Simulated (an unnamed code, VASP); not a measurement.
# Al8Ga3P13O48 (P_Ga): VASP beside the unnamed code, part 2 of 2

One calculation is typed for both programs; each brings its own data sets. How far apart do they land? The cell is taken from a series of runs on this material, whose earlier steps may have relaxed, scaled, displaced or heated it; both programs get it as it stands.

VASP 6.6.1 and the unnamed code.

So far. Step 3 (VASP: single point, PBEsol, pair 1): The run ends at a pressure of -0.29 GPa, with forces up to 0.093 eV/Å.

### 5. The unnamed code: single point, PBEsol, pair 2

Level of this step: the unnamed code beside VASP: Kohn-Sham DFT, plane waves, PBEsol (unnamed code).

A single point takes one fixed geometry, so differences don't come from the geometry; what else differs is listed under the comparison.

The cell is taken from a series of runs on this material, whose earlier steps may have relaxed, scaled, displaced or heated it; both programs get it as it stands.

input.yaml

```yaml
crystal:
  checkpoint: "../qp1_M1.relax.run"
  host: checkpoint
basis:
  ecutwfc: 420
  xc_grid: 2
hamiltonian:
  xc: pbesol
kpoints:
  mp_grid: { grid: [2, 2, 2], shift: [0.5, 0.5, 0.5] }
scf:
  occupations: { method: fermi_dirac, width: 0.01 }
  max_iter: 100
output:
  forces: true
  eigenvalues: true
  charged_corrections: { defect_position: [0.733436, 0.266564, 0.5] }
checkpoint:
  read: "../qp1_M1.relax.run"
  write: "../qp1_M1.point_neutral.run"
  compress: false
  write_wavefunctions: false
  write_every: 100000
```

On the command line:

```bash
> dft run input.yaml --threads 4 --pin off --max-ram 7536MiB --backend cpu --events-out ev --progress --plain --runs-dir out
```

Numbers of over 12 decimals in the logs are rounded to 6 here.

The program printed:

```text
Warning: checkpoint.read: spin treatment differs: saved collinear, current unpolarized; the saved charge density seeds this run and the saved magnetisation is not carried: this deck is unpolarised; the saved density holds an absolute magnetisation of 1.1e0 μB; saved orbitals and DFT+U occupations are not carried; the saved PAW projector densities are carried summed over spin
checkpoint.read: the saved state was converged at a total charge of 1 e, and this run's is 0 e: a saved density that it takes is scaled to its electron count
[...]
SCF iter   5: F=—  HF=-52020.075601 eV  |F-HF|=—  |Δ(HF+E_count)|=   9.30e-4  Δρ=6.03e-4  dr2=5.06e-3  ethr=3.27e-6  ⟨swp⟩=3.0  Hψ=1681  notcnv=0  defer=114
[...]
k-point 1: bands = [... 204 lower, 2.2974, 2.4917, 2.6158, 7.1001, 7.9802, 8.6295, 8.7444, 8.8562, ... 29 higher]
  k-point 2: bands = [... 204 lower, 2.2799, 2.4833, 2.6174, 7.1471, 8.1409, 8.4442, 8.8076, 9.1171, ... 29 higher]
  k-point 3: bands = [... 204 lower, 2.2673, 2.4788, 2.6213, 7.1438, 8.1414, 8.4470, 8.8058, 9.1549, ... 29 higher]
```

Wall time 85 s (4 threads of Arm Neoverse V2, shared host); peak memory 4.5 GiB.

### 6. VASP: single point, PBEsol, pair 2

The same cell, functional, mesh and smearing now go to VASP, with its own data sets.

INCAR

```
SYSTEM = Al8Ga3P13O48
PREC = Accurate
ENCUT = 520
EDIFF = 1E-06
NELM = 120
ISMEAR = -1
SIGMA = 0.01
LREAL = Auto
ALGO = Normal
GGA = PS
NBANDS = 264
LORBIT = 11
LWAVE = .FALSE.
LCHARG = .FALSE.
ISIF = 2
ISYM = 0
LASPH = .TRUE.
GGA_COMPAT = .FALSE.
EFERMI = MIDGAP
KPAR = 4
```

POSCAR

```
Al8Ga3P13O48
1.0
    8.5754128112     -4.9779479945     -0.0427180058
    8.5754128112      4.9779479945     -0.0427180058
   -0.0838676572      0.0000000000     11.0343038487
Al Ga P O
8 3 13 48
Direct
    0.2620213815      0.5085981524      0.1635543143
    0.0014814843      0.2256616065      0.8331462467
    0.2550714042      0.0126523933      0.1670406963
    0.0051920554      0.7283169774      0.8400592099
    0.7579794820      0.5032707704      0.1704851219
    0.4974776193      0.2319612784      0.8333188527
    0.7730244243      0.9919718870      0.1618925912
    0.4997776260      0.7217645402      0.8291430221
    0.2452410973      0.2685525260      0.5093643106
    0.2289608235      0.7717211347      0.5021724400
    0.7294912441      0.7660983647      0.4949310309
    0.2257064135      0.2767162660      0.9994523686
    0.2729111517      0.9998097397      0.6702455843
    0.5121046345      0.2406851897      0.3233532698
    0.2333413882      0.7701215303      0.0017713690
    0.2702804227      0.5053384639      0.6705914913
    0.4850791674      0.7492733776      0.3315534382
    0.7341047138      0.2403929670      0.5009831614
    0.7343856452      0.2627924693      0.9996318855
    0.7769862730      0.9952090563      0.6712564663
    0.9978983354      0.2295955387      0.3466515744
    0.7400278539      0.7526333467      0.9988037387
    0.7641239928      0.4807890660      0.6602994616
    0.9984497139      0.7315844718      0.3334230666
    0.1992524470      0.4600947542      0.5632074421
    0.4327671541      0.3496276359      0.2178129657
    0.3543967791      0.2066184649      0.9033465429
    0.0657833734      0.2901371416      0.4430822573
    0.1535045241      0.0555744418      0.7731450117
    0.2713009903      0.1668090830      0.1089115268
    0.1986642143      0.4355344948      0.0441714791
    0.4238295326      0.3651141641      0.7129493764
    0.4032231106      0.2123881551      0.4017878263
    0.0726571823      0.3014724092      0.9436631526
    0.1166463366      0.0792667548      0.2857374534
    0.3071662286      0.1297992907      0.6328302119
    0.2069442125      0.9549939400      0.5594235657
    0.4281149816      0.8753277228      0.2338883842
    0.3493592990      0.7072513303      0.8965191299
    0.0455455825      0.7932160371      0.4457859265
    0.1556532263      0.5606646159      0.7763489818
    0.2951124011      0.6526928370      0.1061603833
    0.2083028830      0.9278531297      0.0469348655
    0.4263072606      0.8631375181      0.7157032653
    0.3558414466      0.7156864221      0.3704405491
    0.0749055102      0.7955314279      0.9577031518
    0.1339447261      0.5781244774      0.2863118583
    0.3044438098      0.6331892321      0.6280395365
    0.7072228362      0.4026644371      0.5567098219
    0.9078436759      0.3538031034      0.2535852343
    0.8538241506      0.2043343698      0.8967677387
    0.5871012487      0.3285834703      0.3966579083
    0.6509669507      0.0645071368      0.7676816241
    0.7958228756      0.1398720606      0.0998818581
    0.7088658293      0.4175152721      0.0520945264
    0.9176116510      0.3549132531      0.7109695946
    0.8844775960      0.1829802601      0.4160158196
    0.5777565486      0.2912049939      0.9494238680
    0.6400137087      0.0817250452      0.2810922728
    0.8204207478      0.1224777156      0.6276243000
    0.7182360057      0.9414003552      0.5619432956
    0.9438339606      0.8520673892      0.2312081888
    0.8589688895      0.6982678692      0.8955645200
    0.5386352901      0.8065497425      0.4432325445
    0.6356593519      0.5481855466      0.7545994110
    0.8037235924      0.6327443554      0.1014676104
    0.7084686918      0.9107297907      0.0498462102
    0.9284692270      0.8653195059      0.7227207154
    0.8662544541      0.7004220941      0.3698453517
    0.5879461694      0.7702773361      0.9468835221
    0.6173826699      0.5980902622      0.2805271815
    0.7908135184      0.6023878966      0.5998368831
```

KPOINTS

```
Points of the shifted mesh
8
Reciprocal
 0.2500000000  0.2500000000  0.2500000000 1
 0.2500000000  0.2500000000  0.7500000000 1
 0.2500000000  0.7500000000  0.2500000000 1
 0.2500000000  0.7500000000  0.7500000000 1
 0.7500000000  0.2500000000  0.2500000000 1
 0.7500000000  0.2500000000  0.7500000000 1
 0.7500000000  0.7500000000  0.2500000000 1
 0.7500000000  0.7500000000  0.7500000000 1
```

The projector-augmented-wave data sets are Al, Ga_d, P and O (PBE family, release 64).

On the command line:

```bash
> mpirun -np 8 vasp_std
```

The program printed:

```text
[banner, memory and clock lines left out]
running    8 mpi-ranks, on    1 nodes
[...]
[... a notice as in an earlier step ...]

 [... a notice as in an earlier step ...]

 LDA part: xc-table for (Slater+PW92), standard interpolation
 POSCAR, INCAR and KPOINTS ok, starting setup
[...]
entering main loop
       N       E                     dE             d eps       ncg     rms          rms(c)
DAV:   1     0.471787989376E+04    0.47179E+04   -0.18777E+05  4224   0.165E+03
DAV:   2     0.950091008797E+02   -0.46229E+04   -0.43283E+04  5072   0.434E+02
DAV:   3    -0.563580178852E+03   -0.65859E+03   -0.64505E+03  5072   0.188E+02
DAV:   4    -0.608189313619E+03   -0.44609E+02   -0.44287E+02  6080   0.496E+01
[...]
DAV:  15    -0.543274583967E+03   -0.14971E-04   -0.19188E-05  5288   0.218E-02    0.545E-03
DAV:  16    -0.543274586692E+03   -0.27247E-05   -0.75986E-06  4856   0.125E-02    0.304E-03
DAV:  17    -0.543274586780E+03   -0.88578E-07   -0.18357E-06  3648   0.501E-03
   1 F= -.54327459E+03 E0= -.54327459E+03  d E =-.120587E-18
```

From OUTCAR (step 6):

```text
 POSITION                                       TOTAL-FORCE (eV/Angst)
 -----------------------------------------------------------------------------------
      6.59466      1.22745      1.77179        -0.010816     -0.430835      0.339901
      1.87797      1.11596      9.18349        -0.263011      0.146123     -0.432410
      2.28183     -1.20675      1.83174        -0.002671      0.155606      0.333932
      6.21969      3.59968      9.23813         0.048869      0.226993     -0.473458
     10.80144     -1.26793      1.82731        -0.142615     -0.239211      0.345186
      6.18535     -1.32173      9.16393         0.120366     -0.318048     -0.452600
     15.12199      1.08991      1.71097         0.041547      0.305555      0.483614
     10.40569      1.10504      9.09683        -0.016892     -0.216899     -0.273281
      4.36327      0.11604      5.59853         0.104528     -0.103677     -0.338214
      8.53914      2.70183      5.49838        -0.065279      0.085842      0.015313
     12.78379      0.18223      5.39733         0.281486      0.102638      0.383927
      4.22466      0.25392     11.00680         0.042487     -0.021356      0.032718
     10.85790      3.61846      7.34133         0.071585      0.164069     -0.187595
      6.42836     -1.35111      3.53582         2.142572     -0.084874      1.530631
[...]
-----------------------------------------------------------------------------------
    total drift:                                0.004161      0.040415     -0.002358

  FREE ENERGIE OF THE ION-ELECTRON SYSTEM (eV)
  ---------------------------------------------------
  free  energy   TOTEN  =      -543.2745867802 eV

  energy  without entropy=     -543.2745867802  energy(sigma->0) =     -543.27458678

[... 1 part as in an earlier step ...]

[... 1 further part left out ...]
[key lines of the parts left out:]
E-fermi :   5.8521
```

The run ends at a pressure of 0.67 GPa, with forces up to 4.5 eV/Å.

### 7. Comparison

Compared:

| quantity | unnamed code | VASP | difference |
| --- | --- | --- | --- |
| gap on the k mesh (eV) | 0.833 | 0.850 | -0.017 |

Forces on 7 of the 72 atoms, those with the largest forces and the largest differences (eV/Å; atoms numbered as in POSCAR):

| atom | unnamed code x, y, z | VASP x, y, z |
| --- | --- | --- |
| P14 | 2.176, -0.087, 1.555 | 2.143, -0.085, 1.531 |
| P18 | -4.538, -0.004, 0.247 | -4.486, 0.009, 0.227 |
| P20 | 2.337, 0.837, -1.111 | 2.334, 0.820, -1.081 |
| O49 | 1.785, 0.656, 0.861 | 1.784, 0.587, 0.883 |
| O52 | -0.609, 2.175, -2.914 | -0.615, 2.192, -2.939 |
| O57 | 1.675, -0.835, -1.102 | 1.698, -0.773, -1.075 |
| O60 | -0.356, -2.252, 3.188 | -0.352, -2.267, 3.218 |

The forces differ by 20 meV/Å r.m.s., which is 3.2 % of the r.m.s. force of 0.630 eV/Å (both taken over all components). A gap on the mesh is an upper bound, since the band edges may lie between its points.

### 8. The unnamed code: single point, PBEsol, pair 3

A single point takes one fixed geometry, so differences don't come from the geometry; what else differs is listed under the comparison.

The cell is taken from a series of runs on this material, whose earlier steps may have relaxed, scaled, displaced or heated it; both programs get it as it stands.

input.yaml, the sections that differ from step 5:

```yaml
crystal:
  checkpoint: "../qp2.relax.run"
  host: checkpoint
checkpoint:
  read: "../qp2.relax.run"
  write: "../qp2.point_neutral.run"
  compress: false
  write_wavefunctions: false
  write_every: 100000
# basis, hamiltonian, kpoints, scf, output: as in step 5
```

On the command line:

```bash
> dft run input.yaml --threads 4 --pin off --max-ram 7536MiB --backend cpu --events-out ev --progress --plain --runs-dir out
```

The program printed:

```text
[...]
Crystal: 72 atoms, lattice volume = 942.028 Å³
Basis set: ecut = 420 eV, 18429 PW (Γ), exchange–correlation on 144×144×150 points (8 copies of the dense FFT grid, shifted against one another)
Bands: 280, of which v1, the nominal top of the filled ones, is band 208 counted from 1 (207 counted from 0)
Symmetry: 1 space group operations
[...]
k-points: 4 of 8 (time reversal used)
[...]
SCF iter   7: F=—  HF=-52017.640220 eV  |F-HF|=—  |Δ(HF+E_count)|=   9.55e-5  Δρ=5.94e-5  dr2=3.17e-5  ethr=2.95e-8  ⟨swp⟩=3.0  Hψ=1722  notcnv=0  defer=108
[...]
k-point 1: bands = [... 204 lower, 2.4438, 2.4695, 2.4849, 7.8209, 8.7392, 8.9133, 8.9388, 9.0603, ... 29 higher]
  k-point 2: bands = [... 204 lower, 2.4476, 2.4586, 2.4859, 8.0964, 8.6042, 8.7530, 9.1125, 9.1861, ... 29 higher]
  k-point 3: bands = [... 204 lower, 2.4475, 2.4590, 2.4858, 8.0964, 8.6042, 8.7530, 9.1126, 9.1861, ... 29 higher]
```

Run time: 85 s. Hardware: 4 threads of Arm Neoverse V2, shared host; peak memory 4.5 GiB.

### 9. VASP: single point, PBEsol, pair 3

The same cell, functional, mesh and smearing now go to VASP, with its own data sets.

INCAR is that of step 6.

POSCAR

```
Al8Ga3P13O48
1.0
    8.5754128112     -4.9779479945     -0.0427180058
    8.5754128112      4.9779479945     -0.0427180058
   -0.0838676572      0.0000000000     11.0343038487
Al Ga P O
8 3 13 48
Direct
    0.2720285958      0.5049669552      0.1714729300
    0.0058550817      0.2249782428      0.8405283788
    0.2598405166      0.0037202353      0.1667085678
    0.9957967785      0.7398304788      0.8336681357
    0.7589863528      0.5082592922      0.1646508196
    0.4913457328      0.2407048737      0.8357519561
    0.7746299858      0.9937908249      0.1598370955
    0.4946137020      0.7275880756      0.8289081521
    0.2401306298      0.2691159287      0.5102882591
    0.2244713662      0.7751700595      0.5001800847
    0.7304928891      0.7595766409      0.4901110305
    0.2350943951      0.2679688550      0.0053140321
    0.2676064151      0.0018161141      0.6692178558
    0.5115828865      0.2278918959      0.3328579731
    0.2324404736      0.7671481703      0.0001824548
    0.2630673378      0.5126846654      0.6685622217
    0.4870350287      0.7364850298      0.3318612000
    0.7449311533      0.2547765086      0.5002045574
    0.7358658535      0.2637697703      0.0001943199
    0.7634205136      0.9992916218      0.6623856318
    0.0004331766      0.2361776705      0.3379853296
    0.7315472836      0.7645879320      0.9950955282
    0.7717865175      0.4881246983      0.6675794170
    0.9978070562      0.7320528699      0.3311254655
    0.2099784377      0.4576945687      0.5550781189
    0.4449906633      0.3617481530      0.2448953155
    0.3564825061      0.2021419680      0.9035771469
    0.0586403498      0.2929823041      0.4436060010
    0.1489271338      0.0553782347      0.7726416490
    0.2860195157      0.1528091421      0.1113930103
    0.2169532878      0.4213227495      0.0546168927
    0.4138452140      0.3797796245      0.7211818174
    0.3948058765      0.1966953945      0.3952603678
    0.0780547510      0.2972241637      0.9533637115
    0.1165474937      0.0810112131      0.2839481001
    0.3003608883      0.1340045156      0.6348709045
    0.2011222945      0.9599762018      0.5565625977
    0.4295544731      0.8645011628      0.2361579438
    0.3491648677      0.7044459215      0.8953359777
    0.0396535716      0.7986366536      0.4437169610
    0.1349579267      0.5701106954      0.7641836375
    0.2951160906      0.6504498995      0.1050486784
    0.2065941406      0.9251180029      0.0463139420
    0.4215005315      0.8643227059      0.7123430729
    0.3577156971      0.7032683523      0.3714407177
    0.0744758392      0.7929945876      0.9540465024
    0.1352825293      0.5781155734      0.2880455800
    0.2961655708      0.6420982896      0.6290174766
    0.7151523544      0.4100773112      0.5568657921
    0.9182193138      0.3595646656      0.2438382065
    0.8546572050      0.2027927844      0.8965540549
    0.5896361086      0.2846029304      0.4435030838
    0.6399808524      0.0814924074      0.7564947149
    0.7969046322      0.1449303646      0.1038007285
    0.7106990289      0.4203313782      0.0477797685
    0.9209143056      0.3564876492      0.7174117049
    0.8695802918      0.1995152792      0.3998018496
    0.5793050050      0.2888959611      0.9526473801
    0.6432512324      0.0787941181      0.2830139011
    0.8000958978      0.1301791519      0.6006407301
    0.7066952384      0.9410879260      0.5567135089
    0.9442556548      0.8506421584      0.2276401158
    0.8466680883      0.7137294009      0.8889916190
    0.5418974598      0.7897716186      0.4453138567
    0.6379277580      0.5546139143      0.7555367105
    0.7974664856      0.6431656113      0.0968065776
    0.7022467999      0.9216334761      0.0470711912
    0.9185500468      0.8831644513      0.7164602031
    0.8656058035      0.6993433132      0.3655288113
    0.5782093018      0.7826674192      0.9458147513
    0.6200512449      0.5857233824      0.2793205032
    0.8028903472      0.6049896735      0.6052228563
```

KPOINTS is that of step 6.

On the command line:

```bash
> mpirun -np 8 vasp_std
```

The program printed:

```text
[... set-up lines as in an earlier step ...]
 entering main loop
       N       E                     dE             d eps       ncg     rms          rms(c)
DAV:   1     0.472328035970E+04    0.47233E+04   -0.18794E+05  4224   0.165E+03
DAV:   2     0.929607777153E+02   -0.46303E+04   -0.43440E+04  5064   0.434E+02
DAV:   3    -0.562572232906E+03   -0.65553E+03   -0.64217E+03  5160   0.187E+02
DAV:   4    -0.606326531289E+03   -0.43754E+02   -0.43366E+02  6160   0.490E+01
[...]
DAV:  15    -0.540781209532E+03   -0.10820E-04   -0.29960E-05  5840   0.301E-02    0.827E-03
DAV:  16    -0.540781210784E+03   -0.12518E-05   -0.88409E-06  4840   0.157E-02    0.349E-03
DAV:  17    -0.540781211164E+03   -0.38015E-06   -0.46774E-06  3920   0.990E-03
   1 F= -.54078121E+03 E0= -.54078121E+03  d E =-.313764E-11
```

Hardware: 8 MPI ranks of Intel Xeon 6975P-C (Granite Rapids), shared host.

OUTCAR, selected parts (step 9):

```text
 POSITION                                       TOTAL-FORCE (eV/Angst)
 -----------------------------------------------------------------------------------
      6.64868      1.15956      1.85889        -0.016613     -0.219734      0.484789
      1.90900      1.09078      9.26478         0.025330      0.068799     -0.509705
      2.24616     -1.27495      1.82825         0.013221      0.100705      0.530932
     14.81380     -1.27419      9.12480        -0.014482      0.102910     -0.532899
     10.85335     -1.24811      1.76267         0.026155     -0.209987      0.492440
      6.20754     -1.24768      9.19067        -0.027802     -0.207740     -0.492701
     15.15153      1.09097      1.68815        -0.026243      0.066666      0.509654
     10.41137      1.15973      9.09421         0.017589     -0.223885     -0.482755
      4.32420      0.14429      5.60892        -0.116432     -0.048880     -0.232917
      8.53039      2.74135      5.47644         0.002250      0.063249     -0.002725
     12.73686      0.14478      5.34438         0.116680     -0.048658      0.232657
      4.31353      0.16365      0.03715        -0.023897     -0.037671      0.059312
      2.25428     -1.32309      7.37284         0.384743      0.180406     -0.542291
      6.31339     -1.41220      3.64127        -0.112128      0.073375      0.737360
[...]
-----------------------------------------------------------------------------------
    total drift:                                0.002416     -0.013518      0.000472

  FREE ENERGIE OF THE ION-ELECTRON SYSTEM (eV)
  ---------------------------------------------------
  free  energy   TOTEN  =      -540.7812111639 eV

  energy  without entropy=     -540.7812111639  energy(sigma->0) =     -540.78121116

[... 1 part as in an earlier step ...]

[... 1 further part left out ...]
[key lines of the parts left out:]
E-fermi :   6.6438
```

The run ends at a pressure of 2.24 GPa, with forces up to 1.00 eV/Å.

### 10. Side by side

Compared:

| quantity | unnamed code | VASP | difference |
| --- | --- | --- | --- |
| gap on the k mesh (eV) | 0.508 | 0.517 | -0.009 |

Forces on 7 of the 72 atoms, those with the largest forces and the largest differences (eV/Å; atoms numbered as in POSCAR):

| atom | unnamed code x, y, z | VASP x, y, z |
| --- | --- | --- |
| O36 | -0.277, -0.408, 0.755 | -0.273, -0.381, 0.717 |
| O49 | 0.577, 0.613, 0.359 | 0.652, 0.613, 0.436 |
| O52 | -0.578, 0.614, -0.359 | -0.652, 0.614, -0.437 |
| O53 | -0.224, 0.419, 0.765 | -0.212, 0.418, 0.750 |
| O57 | 0.072, -0.490, -0.723 | 0.165, -0.511, -0.763 |
| O60 | -0.073, -0.490, 0.723 | -0.166, -0.512, 0.763 |
| O69 | 0.277, -0.409, -0.754 | 0.273, -0.381, -0.715 |

The forces differ by 28 meV/Å r.m.s., which is 9.0 % of the r.m.s. force of 0.313 eV/Å (both taken over all components). A gap on the mesh is an upper bound, since the band edges may lie between its points.

### 11. What came out

```yaml
r_m_s_force_difference_single_point_pbesol_pair_1: 20 meV/Å
r_m_s_force_difference_single_point_pbesol_pair_2: 3.2 % of the r.m.s. force
r_m_s_force_difference_single_point_pbesol_pair_3: 9.0 % of the r.m.s. force
```

**Reading.** The r.m.s. force difference is 9.0 % of the r.m.s. force (single point, PBEsol, pair 3), beyond the 3 % picked in this series as the mark of a large difference. What causes the difference of the single point, PBEsol, pair 1 pair stays open here. What causes the difference of the single point, PBEsol, pair 2 pair stays open here. What causes the difference of the single point, PBEsol, pair 3 pair stays open here. Such differences can come from data sets, numerical settings and the points named under the comparisons, not from the functional's error against experiment.

[Lines on the potential files, build, host, timing and source positions are cut from VASP's logs without a mark.]

[Logs are printed without paths, hosts, clocks, repeated set-up lines and the standing remarks that a program may print on its own settings, such as how far it seeks lower states.]

[Hosts, paths, dates, database ids (printed as entryN), source tags and the programs' standing remarks are cut or masked in the printed files.]

[VASP runs that did not converge can be left out without a line of their own.]
